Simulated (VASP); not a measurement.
# ZnIr (P-6m2) in VASP: notebook, part 2 of 3

VASP 6.6.1. Earlier steps stand in the parts before.

## 4. Single point, PBEsol

This run uses another cell than the first one, of 13.07 Å³/atom.

INCAR

```
SYSTEM = ZnIr
PREC = Accurate
ENCUT = 500
EDIFF = 1E-6
ISMEAR = -1
SIGMA = 0.02
LREAL = .FALSE.
LASPH = .TRUE.
NELM = 120
ALGO = Normal
ISIF = 2
LWAVE = .FALSE.
LCHARG = .FALSE.
GGA = PS
NBANDS = 18
GGA_COMPAT = .FALSE.
```

KPOINTS

```
regular mesh
0
G
  14 14 8
  0 0 0
```

POSCAR

```
ZnIr
1.0
    2.7204860282      0.0000000000      0.0000000000
   -1.3602430141      2.3560100111      0.0000000000
    0.0000000000      0.0000000000      4.0788614424
Ir Zn
1 1
Direct
    0.0000000000      0.0000000000      0.0000000000
    0.6666666667      0.3333333333      0.5000000000
```

Potentials or basis: VASP PAW PBE potentials, release 64 (Ir, Zn).

Started as:

```console
> cat potpaw_PBE.64/Ir/POTCAR potpaw_PBE.64/Zn/POTCAR > POTCAR
> mpirun -np 1 vasp_std > vasp.out
```

OUTCAR:

```text
SYSTEM = ZnIr
   PREC = Accurate
   ENCUT = 500
   EDIFF = 1E-6
   ISMEAR = -1
   LREAL = .FALSE.
   LASPH = .TRUE.
   NELM = 120
   ISIF = 2
   GGA = PS

 ion  position               nearest neighbor table
   1  0.000  0.000  0.000-   2 2.57   2 2.57   2 2.57   2 2.57   2 2.57   2 2.57
   2  0.667  0.333  0.500-   1 2.57   1 2.57   1 2.57   1 2.57   1 2.57   1 2.57

  LATTYP: Found a hexagonal cell.
 ALAT       =     2.7204860282
 C/A-ratio  =     1.4993135051

  Lattice vectors:

 A1 = (   2.7204860282,   0.0000000000,   0.0000000000)
 A2 = (  -1.3602430141,   2.3560100111,   0.0000000000)
 A3 = (   0.0000000000,   0.0000000000,   4.0788614424)

Analysis of symmetry for initial positions (statically):
=====================================================================
 Subroutine PRICEL returns:
 Original cell was already a primitive cell.

 Routine SETGRP: Setting up the symmetry group for a
 hexagonal supercell.

 Subroutine GETGRP returns: Found 12 space group operations
 (whereof 12 operations were pure point group operations)
 out of a pool of 24 trial point group operations.

The static configuration has the point symmetry D_3h.

Analysis of symmetry for dynamics (positions and initial velocities):
=====================================================================
 Subroutine PRICEL returns:
 Original cell was already a primitive cell.

 Routine SETGRP: Setting up the symmetry group for a
 hexagonal supercell.

 Subroutine GETGRP returns: Found 12 space group operations
 (whereof 12 operations were pure point group operations)
 out of a pool of 24 trial point group operations.

The dynamic configuration has the point symmetry D_3h.

 Subroutine INISYM returns: Found 12 space group operations
 (whereof 12 operations are pure point group operations),
 and found     1 'primitive' translations

----------------------------------------------------------------------------------------

                                     Primitive cell

  volume of cell :      26.1434

  direct lattice vectors                    reciprocal lattice vectors
     2.720486028  0.000000000  0.000000000     0.367581377  0.212223207  0.000000000
    -1.360243014  2.356010011  0.000000000     0.000000000  0.424446414  0.000000000
     0.000000000  0.000000000  4.078861442     0.000000000  0.000000000  0.245166455

  length of vectors
     2.720486028  2.720486028  4.078861442     0.424446414  0.424446414  0.245166455

  position of ions in fractional coordinates (direct lattice)
     0.000000000  0.000000000  0.000000000
     0.666666667  0.333333333  0.500000000

  ion indices of the primitive-cell ions
   primitive index   ion index
                 1           1
                 2           2

----------------------------------------------------------------------------------------

 KPOINTS: regular mesh

Automatic generation of k-mesh.
 Grid dimensions read from file:
 generate k-points for:   14   14    8

 Generating k-lattice:

  Cartesian coordinates                     Fractional coordinates (reciprocal lattice)
     0.026255813  0.015158800  0.000000000     0.071428571  0.000000000  0.000000000
     0.000000000  0.030317601  0.000000000     0.000000000  0.071428571  0.000000000
     0.000000000  0.000000000  0.030645807     0.000000000  0.000000000  0.125000000

  Length of vectors
     0.030317601  0.030317601  0.030645807

  Shift w.r.t. Gamma in fractional coordinates (k-lattice)
     0.000000000  0.000000000  0.000000000

 Subroutine IBZKPT returns following result:
 ===========================================

 Found    120 irreducible k-points:

 Following reciprocal coordinates:
            Coordinates               Weight
  0.000000  0.000000  0.000000      1.000000
  0.071429  0.000000  0.000000      6.000000
  0.142857  0.000000  0.000000      6.000000
  0.214286  0.000000  0.000000      6.000000
  0.285714  0.000000  0.000000      6.000000
  0.357143 -0.000000  0.000000      6.000000
[... 16 lines left out ...]
  0.285714  0.285714  0.000000      6.000000
  0.357143  0.285714  0.000000      6.000000
 [... further k-points ...]
   k-points           NKPTS =    120   k-points in BZ     NKDIM =    120   number of bands    NBANDS=     18
   number of dos      NEDOS =    301   number of ions     NIONS =      2
   total plane-waves  NPLWV =  12000
   dimension x,y,z NGX =    20 NGY =   20 NGZ =   30
   dimension x,y,z NGXF=    40 NGYF=   40 NGZF=   60
   ions per type =               1   1
   NGX,Y,Z   is equivalent  to a cutoff of  12.22, 12.22, 12.23 a.u.
   NGXF,Y,Z  is equivalent  to a cutoff of  24.44, 24.44, 24.45 a.u.
 SYSTEM =  ZnIr
   PREC   = accura    normal or accurate (medium, high low for compatibility)
   ISTART =      0    job   : 0-new  1-cont  2-samecut
   ICHARG =      2    charge: 1-file 2-atom 10-const
   ISPIN  =      1    spin polarized calculation?
   LNONCOLLINEAR =      F non collinear calculations
   LSORBIT =      F    spin-orbit coupling
   LASPH  =      T    aspherical Exc in radial PAW
   ENCUT  =  500.0 eV  36.75 Ry    6.06 a.u.   4.96  4.96  7.44*2*pi/ulx,y,z
   NELM   =    120;   NELMIN=  2; NELMDL= -5     # of ELM steps
   EDIFF  = 0.1E-05   stopping-criterion for ELM
   LREAL  =      F    real-space projection
   EDIFFG = 0.1E-04   stopping-criterion for IOM
   NSW    =      0    number of steps for IOM
   IBRION =     -1    ionic relax: 0-MD 1-quasi-New 2-CG
   NFREE  =      0    steps in history (QN), initial steepest desc. (CG)
   ISIF   =      2    stress and relaxation
   ISYM   =      2    0-nonsym 1-usesym 2-fastsym
   POTIM  = 0.5000    time-step for ionic-motion
   TEBEG  =    0.0;   TEEND  =   0.0 temperature during run
   PSTRESS=    0.0 pullay stress
   NELECT =      21.0000    total number of electrons
   NUPDOWN=      -1.0000    fix difference up-down
   EMIN   =  10.00;   EMAX   =-10.00  energy-range for DOS
   EFERMI =   0.00;   METHOD = LEGACY
   ISMEAR =    -1;   SIGMA  =   0.02  broadening in eV -4-tet -1-fermi 0-gaus
   EFERMI_NEDOS =   21; number of points for ismear=-14 and -15
   IALGO  =     38    algorithm
   IMIX   =      4    mixing-type and parameters
     AMIX     =   0.40;   BMIX     =  1.00
     AMIX_MAG =   1.60;   BMIX_MAG =  1.00
  volume/ion in A,a.u.               =      13.07        88.21
  Fermi-wavevector in a.u.,A,eV,Ry     =   1.521810  2.875804 31.509805  2.315905
  Thomas-Fermi vector in A             =   2.630474
   LORBIT       =      0    0 simple, 1 ext, 2 COOP (PROOUT), +10 PAW based schemes
   GGA     = PS    functional components
   LHFCALC =     F    Hartree Fock is set to
   AEXX    =    0.0000 exact exchange contribution
   IVDW    =     0    specifies the selected vdW correction
   LEPSILON=     F    determine dielectric tensor
   LRPA    =     F    only Hartree local field effects (RPA)
 non-spin polarized calculation
  energy-cutoff  :      500.00
  volume of cell :       26.14
 maximum number of plane-waves:       683
 NGX is ok and might be reduce to    20
   NGX =  9   NGY =  9   NGZ = 15

 number of electron      20.9999988 magnetization

 Free energy of the ion-electron system (eV)
  ---------------------------------------------------
  ext. energy  EPLUGINS =         0.00000000
  ---------------------------------------------------
  free energy    TOTEN  =       -11.69832682 eV

  energy without entropy =      -11.69768710  energy(sigma->0) =      -11.69800696

 E-fermi :   7.1250     XC(G=0): -13.5682

 val. band max:        7.1208154744   @ k =   0.0714   0.0000   0.2500
 cond. band min:       7.1474357584   @ k =   0.2857   0.2143   0.5000
 fundamental gap:      0.0266202840
 Fermi energy:         7.1250417639

 k-point     1 :       0.0000    0.0000    0.0000
  band No.  band energies     occupation
      1      -4.0484      2.00000
      2      -1.1475      2.00000
      3      -0.1784      2.00000
      4      -0.1784      2.00000
      5       0.1849      2.00000
      6       0.1849      2.00000
[... 10 lines left out ...]
     17      27.3329      0.00000
     18      27.3330      0.00000
[... 463 lines left out ...]
 k-point    24 :       0.3571    0.2857    0.0000
  band No.  band energies     occupation
      1      -0.7555      2.00000
      2      -0.5968      2.00000
      3      -0.3366      2.00000
      4      -0.1979      2.00000
      5      -0.1711      2.00000
      6       3.0863      2.00000
[... 10 lines left out ...]
     17      20.1710      0.00000
     18      21.4276      0.00000

 [... further k-points ...]

------------------------ aborting loop because EDIFF is reached ----------------------------------------

  FORCE on cell =-STRESS in cart. coord.  units (eV):
  Direction    XX          YY          ZZ          XY          YZ          ZX
  --------------------------------------------------------------------------------------
  -------------------------------------------------------------------------------------
  Total        1.9796113      1.9796113      2.4027381      0.0000000      0.0000000      0.0000000
  in kB      121.3187513    121.3187513    147.2497027      0.0000000      0.0000000      0.0000000
  external PRESSURE =     129.9624017 kB  Pullay stress =       0.0000000 kB

 VOLUME and BASIS-vectors are now :
 -----------------------------------------------------------------------------
  energy-cutoff  :      500.00
  volume of cell :       26.14
      direct lattice vectors                 reciprocal lattice vectors
     2.720486028  0.000000000  0.000000000     0.367581377  0.212223207  0.000000000
    -1.360243014  2.356010011  0.000000000     0.000000000  0.424446414  0.000000000
     0.000000000  0.000000000  4.078861442     0.000000000  0.000000000  0.245166455

 POSITION                                       TOTAL-FORCE (eV/Angst)
 -----------------------------------------------------------------------------------
      0.00000      0.00000      0.00000         0.000000     -0.000000      0.000000
      1.36024      0.78534      2.03943        -0.000000      0.000000      0.000000
 -----------------------------------------------------------------------------------
    total drift:                               -0.000004      0.000002      0.000000

  FREE ENERGIE OF THE ION-ELECTRON SYSTEM (eV)
  ---------------------------------------------------
  free  energy   TOTEN  =       -11.6983268151 eV

  energy  without entropy=      -11.6976871005  energy(sigma->0) =      -11.69800696
```

Run time: 38 s. Hardware: 1 thread of Intel Xeon (Emerald Rapids), shared host; peak memory 0.18 GiB.

What came out:

```
Free energy            : -11.6983 eV
Pressure               : 13.0 GPa
Band gap on the k mesh : zero (an odd number of electrons rules out a gap without spin polarisation)
```

Stress tensor (GPa, compression positive):
```
12.13  0.00  0.00
 0.00 12.13  0.00
 0.00  0.00 14.72
```

Caveat: the cell stands under pressure; the PAW data sets were made with another functional, which shifts forces and pressure a little; spin-orbit coupling is left out, which moves the levels of the heavy elements.

(Part 2 of 3 ends here.)

The gap in the log of VASP goes by the Fermi energy; the results here count the filled bands.